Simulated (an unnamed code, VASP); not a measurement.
# BN: VASP beside the unnamed code, part 2 of 2

Wanted: the spread between two codes on one cell, functional and k mesh. The cell is taken from a series of runs on this material, whose earlier steps may have relaxed, scaled, displaced or heated it; both programs get it as it stands.

VASP 6.6.1 and the unnamed code.

So far: Starting point; the unnamed code: zone-centre phonons, PBE.

### 3. VASP: zone-centre phonons, PBE

Level of this step: PBE; plane waves and PAW (B, N) (VASP).

The same cell, functional and mesh now go to VASP, with its own data sets.

Lines of VASP's logs that name or quote its potential files are left out.

The input, INCAR:

```
SYSTEM = BN
PREC = Accurate
ENCUT = 600
EDIFF = 1E-08
NELM = 120
ISMEAR = 0
SIGMA = 0.01
LREAL = .FALSE.
ALGO = Normal
GGA = PE
NBANDS = 10
LORBIT = 11
LWAVE = .FALSE.
LCHARG = .FALSE.
ISIF = 2
IBRION = 8
LEPSILON = .TRUE.
LASPH = .TRUE.
GGA_COMPAT = .FALSE.
EFERMI = MIDGAP
KPAR = 2
```

The input, POSCAR:

```
BN
1.0
    0.0000000000      1.8120428309      1.8120428309
    1.8120428309      0.0000000000      1.8120428309
    1.8120428309      1.8120428309      0.0000000000
B N
1 1
Direct
    0.0000000000      0.0000000000      0.0000000000
    0.2500000000      0.2500000000      0.2500000000
```

The input, KPOINTS:

```
Automatic mesh
0
Gamma
12 12 12
0 0 0
```

Potentials, in the order of the species: B and N (PBE family, release 64).

Command:

```console
$ mpirun -np 2 vasp_std
```

Numbers of over 12 decimals in the logs are rounded to 6 here.

Log:

```text
[banner, memory and clock lines left out]
running    2 mpi-ranks, on    1 nodes
 distrk:  each k-point on    1 cores,    2 groups
 distr:  one band on    1 cores,    1 groups

 POSCAR found type information on POSCAR B N
 POSCAR found :  2 types and       2 ions
 LDA part: xc-table for (Slater+PW92), standard interpolation
 POSCAR, INCAR and KPOINTS ok, starting setup
 FFT: planning ... GRIDC
 FFT: planning ... GRID_SOFT
 FFT: planning ... GRID
 WAVECAR not read
 entering main loop
       N       E                     dE             d eps       ncg     rms          rms(c)
DAV:   1     0.140624004447E+02    0.14062E+02   -0.55203E+03  1472   0.893E+02
DAV:   2    -0.177956081415E+02   -0.31858E+02   -0.30760E+02  1754   0.195E+02
DAV:   3    -0.184078315083E+02   -0.61222E+00   -0.61074E+00  1688   0.235E+01
DAV:   4    -0.184087593467E+02   -0.92784E-03   -0.92780E-03  1598   0.954E-01
DAV:   5    -0.184087602495E+02   -0.90285E-06   -0.90285E-06  1654   0.315E-02    0.664E+00
DAV:   6    -0.175386314035E+02    0.87013E+00   -0.30568E+00  1806   0.115E+01    0.323E+00
DAV:   7    -0.174684784398E+02    0.70153E-01   -0.92344E-02  1592   0.274E+00    0.189E+00
DAV:   8    -0.174543328548E+02    0.14146E-01   -0.37328E-02  1632   0.152E+00    0.192E-01
DAV:   9    -0.174545442370E+02   -0.21138E-03   -0.81122E-04  1548   0.269E-01    0.772E-02
DAV:  10    -0.174546227004E+02   -0.78463E-04   -0.11424E-04  1594   0.103E-01    0.150E-02
DAV:  11    -0.174546277666E+02   -0.50662E-05   -0.87401E-06  1680   0.261E-02    0.929E-03
DAV:  12    -0.174546277999E+02   -0.33337E-07   -0.16289E-06  1638   0.980E-03    0.639E-04
DAV:  13    -0.174546277984E+02    0.15783E-08   -0.26552E-08  1616   0.171E-03
   1 F= -.17454628E+02 E0= -.17454628E+02  d E =0.000000E+00
 Linear response reoptimize wavefunctions to high precision
DAV:   1    -0.174546278159E+02   -0.17562E-07   -0.28319E-09  1568   0.487E-04
DAV:   2    -0.174546278160E+02   -0.22908E-10   -0.11729E-11   886   0.409E-05
 Linear response G [H, r] |phi>, progress :
  Direction:   1
       N       E                     dE             d eps       ncg     rms
RMM:   1    -0.367754162316E+02   -0.36775E+02   -0.22442E+01  3368   0.542E+01
RMM:   2    -0.320940715354E+02    0.46813E+01   -0.10529E+00  2303   0.113E+01
RMM:   3    -0.321049923524E+02   -0.10921E-01   -0.16703E-03  2436   0.509E-01
RMM:   4    -0.321052055389E+02   -0.21319E-03    0.11597E-04  2553   0.328E-02
RMM:   5    -0.321052179455E+02   -0.12407E-04    0.82232E-06  2509   0.261E-03
RMM:   6    -0.321052187434E+02   -0.79784E-06    0.38597E-07  2216   0.266E-04
RMM:   7    -0.321052188457E+02   -0.10239E-06   -0.63554E-07  1852   0.102E-04
RMM:   8    -0.321052188146E+02    0.31166E-07   -0.32765E-07  1773   0.922E-05
RMM:   9    -0.321052188111E+02    0.34862E-08   -0.26474E-07  1736   0.922E-05
RMM:  10    -0.321052188330E+02   -0.21936E-07   -0.44234E-07  1575   0.922E-05
RMM:  11    -0.321052187802E+02    0.52812E-07    0.21689E-07  1311   0.922E-05
 Linear response G [H, r] |phi>, progress :
  Direction:   2
       N       E                     dE             d eps       ncg     rms
RMM:   1    -0.343496356618E+02   -0.34350E+02   -0.15954E+01  3366   0.516E+01
RMM:   2    -0.327105824661E+02    0.16391E+01   -0.72012E-01  2302   0.985E+00
RMM:   3    -0.327216861587E+02   -0.11104E-01   -0.10754E-03  2438   0.449E-01
RMM:   4    -0.327218814473E+02   -0.19529E-03    0.10247E-04  2590   0.288E-02
RMM:   5    -0.327218921953E+02   -0.10748E-04    0.69103E-06  2517   0.232E-03
RMM:   6    -0.327218928719E+02   -0.67663E-06    0.27619E-07  2224   0.244E-04
RMM:   7    -0.327218929633E+02   -0.91410E-07   -0.64770E-07  1853   0.104E-04
RMM:   8    -0.327218929386E+02    0.24678E-07   -0.41837E-07  1815   0.958E-05
RMM:   9    -0.327218929262E+02    0.12450E-07   -0.30888E-07  1820   0.957E-05
RMM:  10    -0.327218929590E+02   -0.32822E-07   -0.72503E-07  1637   0.957E-05
 Linear response G [H, r] |phi>, progress :
  Direction:   3
       N       E                     dE             d eps       ncg     rms
RMM:   1    -0.246125639791E+02   -0.24613E+02    0.82216E+01  3130   0.546E+01
RMM:   2    -0.237711575358E+02    0.84141E+00   -0.11220E+00  2286   0.108E+01
RMM:   3    -0.237764669271E+02   -0.53094E-02   -0.57208E-03  2419   0.566E-01
RMM:   4    -0.237764793352E+02   -0.12408E-04   -0.29518E-05  2552   0.389E-02
RMM:   5    -0.237764793763E+02   -0.41117E-07   -0.21464E-07  2449   0.345E-03
RMM:   6    -0.237764793885E+02   -0.12116E-07   -0.33821E-09  2184   0.349E-04
RMM:   7    -0.237764793883E+02    0.16803E-09   -0.22073E-08  1788   0.109E-04
 Linear response to external field (no local field effect), progress :
  Direction:   1
       N       E                     dE             d eps       ncg     rms          rms(c)
RMM:   1    -0.143461720919E+00   -0.14346E+00   -0.45045E-01  3218   0.219E+00
RMM:   2    -0.144210437321E+00   -0.74872E-03   -0.46930E-04  2327   0.204E-01
RMM:   3    -0.144212080522E+00   -0.16432E-05   -0.92865E-07  2374   0.879E-03
RMM:   4    -0.144212086114E+00   -0.55914E-08   -0.25268E-09  2318   0.496E-04
 change of polarisation eV/A/(eV/A) component  1 :     0.288     0.122     0.032
 dielectric tensor                  component  1 :     5.386     1.860     0.490
 Linear response to external field (no local field effect), progress :
[...]
RMM:   3    -0.772475258962E-01   -0.12553E-05   -0.69698E-07  2353   0.740E-03
RMM:   4    -0.772475276912E-01   -0.17950E-08   -0.40360E-09  2295   0.436E-04
 change of polarisation eV/A/(eV/A) component  3 :     0.032    -0.042     0.154
 dielectric tensor                  component  3 :     0.489    -0.634     3.349
 Linear response to external field, progress :
  Direction:   1
       N       E                     dE             d eps       ncg     rms          rms(c)
RMM:   1    -0.121232262168E+00   -0.12123E+00   -0.36963E-01 12475   0.204E+00
RMM:   2    -0.121896965280E+00   -0.66470E-03   -0.41174E-04  9050   0.194E-01    0.595E-01
RMM:   3    -0.121133422997E+00    0.76354E-03   -0.91145E-04  9191   0.234E-01    0.359E-01
RMM:   4    -0.127611204554E+00   -0.64778E-02   -0.13385E-03  9210   0.293E-01    0.454E-02
RMM:   5    -0.128522843424E+00   -0.91164E-03   -0.23166E-05  9287   0.415E-02    0.450E-03
RMM:   6    -0.128555509001E+00   -0.32666E-04   -0.15167E-07  9474   0.385E-03    0.247E-03
RMM:   7    -0.128582432064E+00   -0.26923E-04   -0.12355E-07  9308   0.353E-03    0.153E-04
RMM:   8    -0.128583009872E+00   -0.57781E-06   -0.15117E-10  8288   0.110E-04    0.489E-05
RMM:   9    -0.128583022060E+00   -0.12188E-07   -0.13846E-11  7723   0.102E-04    0.468E-06
 change of polarisation eV/A/(eV/A) component  1 :     0.238     0.043     0.027
 dielectric tensor                  component  1 :     4.614     0.650     0.414
 Linear response to external field, progress :
  Direction:   2
       N       E                     dE             d eps       ncg     rms          rms(c)
RMM:   1    -0.121232098147E+00   -0.12123E+00   -0.36963E-01 12475   0.204E+00
RMM:   2    -0.121896920456E+00   -0.66482E-03   -0.41845E-04  9056   0.194E-01    0.595E-01
RMM:   3    -0.121133374056E+00    0.76355E-03   -0.91245E-04  9195   0.234E-01    0.359E-01
RMM:   4    -0.127611051929E+00   -0.64777E-02   -0.13399E-03  9208   0.293E-01    0.454E-02
RMM:   5    -0.128522738683E+00   -0.91169E-03   -0.23168E-05  9287   0.415E-02    0.450E-03
RMM:   6    -0.128555371247E+00   -0.32633E-04   -0.15233E-07  9473   0.385E-03    0.247E-03
RMM:   7    -0.128582308119E+00   -0.26937E-04   -0.12417E-07  9302   0.353E-03    0.153E-04
RMM:   8    -0.128582884222E+00   -0.57610E-06   -0.30271E-10  8291   0.109E-04    0.491E-05
RMM:   9    -0.128582898434E+00   -0.14212E-07   -0.11602E-10  7699   0.102E-04    0.500E-06
 change of polarisation eV/A/(eV/A) component  2 :     0.031     0.238     0.028
 dielectric tensor                  component  2 :     0.476     4.614     0.424
 Linear response to external field, progress :
  Direction:   3
       N       E                     dE             d eps       ncg     rms          rms(c)
RMM:   1    -0.121232325344E+00   -0.12123E+00   -0.36963E-01 12475   0.204E+00
RMM:   2    -0.121896959129E+00   -0.66463E-03   -0.41290E-04  9050   0.194E-01    0.595E-01
RMM:   3    -0.121133394257E+00    0.76356E-03   -0.91163E-04  9191   0.234E-01    0.359E-01
RMM:   4    -0.127611060965E+00   -0.64777E-02   -0.13388E-03  9210   0.293E-01    0.454E-02
RMM:   5    -0.128522702276E+00   -0.91164E-03   -0.23166E-05  9287   0.415E-02    0.450E-03
RMM:   6    -0.128555381193E+00   -0.32679E-04   -0.15269E-07  9473   0.385E-03    0.248E-03
RMM:   7    -0.128582309565E+00   -0.26928E-04   -0.12413E-07  9305   0.353E-03    0.153E-04
RMM:   8    -0.128582887828E+00   -0.57826E-06   -0.21638E-10  8288   0.109E-04    0.491E-05
RMM:   9    -0.128582901001E+00   -0.13173E-07   -0.41323E-11  7728   0.102E-04    0.499E-06
 change of polarisation eV/A/(eV/A) component  3 :     0.026     0.044     0.238
 dielectric tensor                  component  3 :     0.399     0.664     4.614
 Linear response DOF=           2
 Linear response progress:
  Degree of freedom:   1/  2
       N       E                     dE             d eps       ncg     rms          rms(c)
RMM:   1    -0.405952901718E-01   -0.40595E-01   -0.22031E-02 13918   0.143E+00
RMM:   2    -0.357699140403E-01    0.48254E-02   -0.17926E-03  8614   0.329E-01    0.135E-01
RMM:   3    -0.356898288640E-01    0.80085E-04   -0.28170E-04  9017   0.716E-02    0.769E-02
RMM:   4    -0.359370820407E-01   -0.24725E-03   -0.28470E-04  9042   0.846E-02    0.746E-03
RMM:   5    -0.359010754481E-01    0.36007E-04   -0.36554E-05  9219   0.107E-02    0.112E-03
RMM:   6    -0.358926955836E-01    0.83799E-05   -0.21105E-06  9267   0.123E-03    0.451E-04
RMM:   7    -0.358892045895E-01    0.34910E-05    0.72872E-07  9324   0.762E-04    0.695E-05
RMM:   8    -0.358893057293E-01   -0.10114E-06    0.40558E-07  9392   0.759E-05    0.963E-06
RMM:   9    -0.358892505767E-01    0.55153E-07    0.52450E-07  9489   0.154E-05    0.247E-06
RMM:  10    -0.358892500638E-01    0.51287E-09    0.52756E-07  8557   0.655E-06    0.437E-07
RMM:  11    -0.358892515096E-01   -0.14458E-08    0.50960E-07  6040   0.410E-06    0.812E-08
 first order change of Fermi-energy  -0.29849E+01
 force on displaced ion       1 direction 1 : -23.810   0.000   0.000
 Born effective charge ion    1 direction 1 :   1.911   0.000   0.000
 Linear response progress:
  Degree of freedom:   2/  2
       N       E                     dE             d eps       ncg     rms          rms(c)
RMM:   1    -0.231580597204E+00   -0.23158E+00    0.12943E-01 11675   0.336E+00
RMM:   2    -0.227083045288E+00    0.44976E-02   -0.21498E-03  8544   0.544E-01    0.220E-01
RMM:   3    -0.228250459365E+00   -0.11674E-02   -0.33408E-04  8302   0.157E-01    0.120E-01
RMM:   4    -0.230397677722E+00   -0.21472E-02   -0.34108E-04  8037   0.155E-01    0.245E-02
RMM:   5    -0.230467134236E+00   -0.69457E-04   -0.57864E-06  9304   0.303E-02    0.149E-03
RMM:   6    -0.230478338033E+00   -0.11204E-04    0.63735E-07  9031   0.186E-03    0.586E-04
RMM:   7    -0.230473140702E+00    0.51973E-05    0.25702E-07  9382   0.790E-04    0.572E-05
RMM:   8    -0.230473450554E+00   -0.30985E-06   -0.46085E-08  8776   0.649E-05    0.295E-05
RMM:   9    -0.230473335523E+00    0.11503E-06   -0.56756E-08  9447   0.521E-05    0.311E-06
RMM:  10    -0.230473349617E+00   -0.14094E-07   -0.67282E-08  8874   0.935E-06    0.811E-07
RMM:  11    -0.230473353966E+00   -0.43485E-08   -0.59142E-08  8255   0.820E-06    0.972E-08
 first order change of Fermi-energy   0.29852E+01
 force on displaced ion       2 direction 1 : -23.813  -0.000  -0.000
 Born effective charge ion    2 direction 1 :  -1.911   0.000   0.000
 Born effective charges drift removed
 Linear response finished
```

OUTCAR, selected parts (step 3):

```text
ion  position               nearest neighbor table
   1  0.000  0.000  0.000-   2 1.57   2 1.57   2 1.57   2 1.57
   2  0.250  0.250  0.250-   1 1.57   1 1.57   1 1.57   1 1.57

  LATTYP: Found a face centered cubic cell.
 ALAT       =     3.6240856618

 Subroutine GETGRP returns: Found 24 space group operations
 (whereof 24 operations were pure point group operations)

The static configuration has the point symmetry T_d .

 Found     72 irreducible k-points:

   k-points           NKPTS =     72   k-points in BZ     NKDIM =     72   number of bands    NBANDS=     10

   dimension x,y,z NGX =    20 NGY =   20 NGZ =   20
   dimension x,y,z NGXF=    40 NGYF=   40 NGZF=   40

   ENCUT  =  600.0 eV  44.10 Ry    6.64 a.u.   5.12  5.12  5.12*2*pi/ulx,y,z

   NELECT =       8.0000    total number of electrons

 k-points in reciprocal lattice and weights: Automatic mesh
   0.00000000  0.00000000  0.00000000       0.001
   0.08333333  0.00000000  0.00000000       0.005
   0.16666667  0.00000000  0.00000000       0.005
   0.25000000  0.00000000  0.00000000       0.005
   0.33333333  0.00000000  0.00000000       0.005
   0.41666667  0.00000000  0.00000000       0.005
   0.50000000  0.00000000  0.00000000       0.002
   0.08333333  0.08333333  0.00000000       0.003
   0.16666667  0.08333333  0.00000000       0.014
[...]
-0.33333333  0.50000000  0.16666667       0.007
  -0.25000000  0.50000000  0.25000000       0.003

 average (electrostatic) potential at core
       1 -24.5770       2 -60.4785

  Total        0.0108803      0.0108803      0.0108803     -0.0000000     -0.0000000      0.0000000
  in kB        1.4649294      1.4649294      1.4649294     -0.0000000     -0.0000000      0.0000000
  external PRESSURE =       1.4649294 kB  Pullay stress =       0.0000000 kB

  energy-cutoff  :      600.00
  volume of cell :       11.90
      direct lattice vectors                 reciprocal lattice vectors
     0.000000000  1.812042831  1.812042831    -0.275931668  0.275931668  0.275931668
     1.812042831  0.000000000  1.812042831     0.275931668 -0.275931668  0.275931668
     1.812042831  1.812042831  0.000000000     0.275931668  0.275931668 -0.275931668

 POSITION                                       TOTAL-FORCE (eV/Angst)
 -----------------------------------------------------------------------------------
      0.00000      0.00000      0.00000        -0.000000     -0.000000     -0.000000
      0.90602      0.90602      0.90602         0.000000      0.000000      0.000000
 -----------------------------------------------------------------------------------
    total drift:                                0.000000      0.000000      0.000000

 MACROSCOPIC STATIC DIELECTRIC TENSOR (including local field effects in DFT)
 ------------------------------------------------------
           4.613713    -0.000000    -0.000000
          -0.000000     4.613713     0.000000
          -0.000000     0.000000     4.613713
 ------------------------------------------------------

 PIEZOELECTRIC TENSOR (including local field effects)  for field in x, y, z        (C/m^2)
          XX          YY          ZZ          XY          YZ          ZX
  --------------------------------------------------------------------------------
  x     0.00000     0.00000    -0.00000     0.00000    -1.03838     0.00000
  y     0.00000     0.00000    -0.00000     0.00000     0.00000    -1.03838
  z    -0.00000     0.00000    -0.00000    -1.03838     0.00000     0.00000

 BORN EFFECTIVE CHARGES (including local field effects) (in |e|, cummulative output)
 ---------------------------------------------------------------------------------
 ion    1
    1     1.91077     0.00000     0.00000
    2     0.00000     1.91077     0.00000
    3     0.00000     0.00000     1.91077
 ion    2
    1    -1.91077     0.00000     0.00000
    2     0.00000    -1.91077     0.00000
    3     0.00000     0.00000    -1.91077

 Eigenvectors and eigenvalues of the dynamical matrix
 ----------------------------------------------------

   1 f  =   30.885990 THz   194.062400 2PiTHz 1030.245737 cm-1   127.734134 meV
             X         Y         Z           dx          dy          dz
      0.000000  0.000000  0.000000     0.000000    0.751173    0.000000
      0.906021  0.906021  0.906021     0.000000   -0.660105    0.000000

   2 f  =   30.885990 THz   194.062400 2PiTHz 1030.245737 cm-1   127.734134 meV
             X         Y         Z           dx          dy          dz
      0.000000  0.000000  0.000000     0.751173    0.000000    0.000000
      0.906021  0.906021  0.906021    -0.660105    0.000000    0.000000

   3 f  =   30.885990 THz   194.062400 2PiTHz 1030.245737 cm-1   127.734134 meV
             X         Y         Z           dx          dy          dz
      0.000000  0.000000  0.000000     0.000000    0.000000    0.751173
      0.906021  0.906021  0.906021     0.000000    0.000000   -0.660105

   4 f/i=    0.000703 THz     0.004420 2PiTHz    0.023466 cm-1     0.002909 meV
             X         Y         Z           dx          dy          dz
      0.000000  0.000000  0.000000    -0.660105    0.000000    0.000000
      0.906021  0.906021  0.906021    -0.751173    0.000000    0.000000

   5 f/i=    0.000703 THz     0.004420 2PiTHz    0.023466 cm-1     0.002909 meV
             X         Y         Z           dx          dy          dz
      0.000000  0.000000  0.000000     0.000000   -0.660105    0.000000
      0.906021  0.906021  0.906021     0.000000   -0.751173    0.000000

   6 f/i=    0.000703 THz     0.004420 2PiTHz    0.023466 cm-1     0.002909 meV
             X         Y         Z           dx          dy          dz
      0.000000  0.000000  0.000000     0.000000    0.000000   -0.660105
      0.906021  0.906021  0.906021     0.000000    0.000000   -0.751173

 MACROSCOPIC STATIC DIELECTRIC TENSOR IONIC CONTRIBUTION
 ------------------------------------------------------
           2.331625    -0.000000     0.000000
           0.000000     2.331625     0.000000
           0.000000     0.000000     2.331625
 ------------------------------------------------------

 ELASTIC MODULI CONTR FROM IONIC RELAXATION (kBar)
 Direction    XX          YY          ZZ          XY          YZ          ZX
 --------------------------------------------------------------------------------
 XX          -0.0000      0.0000     -0.0000     -0.0000     -0.0000     -0.0000
 YY           0.0000     -0.0000     -0.0000     -0.0000      0.0000     -0.0000
 ZZ           0.0000     -0.0000     -0.0000     -0.0000     -0.0000     -0.0000
 XY           0.0000     -0.0000     -0.0000    -10.5576     -0.0000     -0.0000
 YZ          -0.0000      0.0000     -0.0000     -0.0000    -10.5576     -0.0000
 ZX           0.0000     -0.0000     -0.0000     -0.0000      0.0000    -10.5576
 --------------------------------------------------------------------------------

 PIEZOELECTRIC TENSOR IONIC CONTR  for field in x, y, z        (C/m^2)
          XX          YY          ZZ          XY          YZ          ZX
  --------------------------------------------------------------------------------
  x     0.00000    -0.00000     0.00000     0.00000     0.14763     0.00000
  y    -0.00000     0.00000     0.00000     0.00000    -0.00000     0.14763
  z    -0.00000     0.00000     0.00000     0.14763     0.00000     0.00000
```

### 4. Side by side

Known differences besides the potentials themselves: fixed occupations in the unnamed code, narrow Gaussian smearing in VASP; VASP's response is taken on the typed mesh, the unnamed code refines its own for the field response alone; the cutoff is 420 eV in the unnamed code and 600 eV in VASP. Total energies have different zeros and are not compared.

Compared:

```
                                    quantity  unnamed   VASP  difference
                                       ε∞ xx    4.62    4.61     +0.03 %
                                       ε∞ yy    4.62    4.61     +0.03 %
                                       ε∞ zz    4.62    4.61     +0.03 %
Born charge of B1 (mean of the diagonal) (e)    1.91    1.91        0.00
Born charge of N2 (mean of the diagonal) (e)   -1.91   -1.91        0.00
                  optical mode 1 to 3 (cm⁻¹)  1025.3  1030.2     -0.48 %
```

Modes are paired by rising frequency, not by their patterns, so a pair may set unlike modes beside each other; they are those without the splitting of longitudinal modes.

### 5. Results

```json
{
  "r.m.s. difference of the optical zone-centre modes, each program's sorted by frequency (zone-centre phonons, PBE)": "5.0 cm⁻¹"
}
```

What this shows: The r.m.s. difference of the optical zone-centre modes, each program's sorted by frequency is 5.0 cm⁻¹ (zone-centre phonons, PBE). How closely two codes agree says nothing of how well the functional describes the real material.

[Lines on the potential files, build, host, timing and source positions are cut from VASP's logs without a mark.]

[Logs are printed without paths, hosts, clocks, repeated set-up lines and the standing remarks that a program may print on its own settings, such as how far it seeks lower states.]

[Hosts, paths, dates, database ids (printed as entryN), source tags and the programs' standing remarks are cut or masked in the printed files.]

[VASP runs that did not converge can be left out without a line of their own.]
